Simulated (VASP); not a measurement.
Input of a VASP 6.6.1 run:

INCAR

```
SYSTEM = K7Be2P4
PREC = Accurate
ENCUT = 520
EDIFF = 1E-6
ISMEAR = 1
SIGMA = 0.15
LREAL = .False.
LASPH = .True.
NELM = 100
ALGO = Fast
ISIF = 2
LWAVE = .False.
LCHARG = .True.
GGA = PE
LELF = .True.
LVHAR = .True.
NBANDS = 56
```

The input KPOINTS:

```
Automatic mesh
0
Gamma
  3 2 2
  0 0 0
```

Contents of POSCAR:

```
K7Be2P4
1.0
    5.6175939400      0.0000000000      0.0000000000
   -5.6175939400      9.7299581100     -0.0000019300
    0.0000000000     -3.2433177000      8.4216966400
P K Be
4 7 2
Direct
    0.1087796953      0.0894536278      0.2588399067
    0.8797208849      0.4050826273      0.7565299552
    0.1069549180      0.5718028632      0.2247568613
    0.9339689564      0.9478515903      0.7913409986
    0.3871891943      0.3712280905      0.1042040285
    0.5940829662      0.1054018637      0.8583163836
    0.1866446478      0.2060371139      0.6299415218
    0.8225675474      0.3138212708      0.3805636492
    0.3989146762      0.8790100745      0.1525824013
    0.6061045775      0.6271194464      0.8272602907
   -0.1672897616      0.7609745551      0.4246301691
    0.0168831673      0.0141645657      0.0246869528
   -0.0028979154      0.4925474709     -0.0100898967
```

Potentials or basis: VASP PAW PBE potentials, release 64 (P, K_sv, Be).

Run with:

```console
$ cat potpaw_PBE.64/P/POTCAR potpaw_PBE.64/K_sv/POTCAR potpaw_PBE.64/Be/POTCAR > POTCAR
$ mpirun -np 1 vasp_std > vasp.out
```

Q: Estimate the largest force.

A: 0.180 eV/Å.

Q: Predict the band gap on the k mesh.

A: None (metal or under the smearing width).

Q: What does it give for the pressure?

A: 0.2 GPa.

Forces in eV/Å, atoms in the order of the input:
```
P    0.008 -0.018  0.016
P    0.004 -0.015  0.021
P    0.017  0.022  0.049
P    0.025 -0.018 -0.021
K    0.009 -0.007 -0.011
K    0.022 -0.022 -0.030
K    0.018 -0.002  0.019
K   -0.001  0.017  0.010
K   -0.005  0.007 -0.003
K    0.025  0.003 -0.021
K   -0.151  0.049 -0.084
Be   0.011 -0.022 -0.003
Be   0.018  0.006  0.059
```

Caveat: the k mesh is coarse (spacing up to 0.44 Å⁻¹), so the values aren't converged.

Run time: the PBE single point behind this (13 atoms in its input) took 6 min (wall time) on one MPI rank of Intel Xeon 6975P-C (Granite Rapids). The host was shared, so the time is rough.
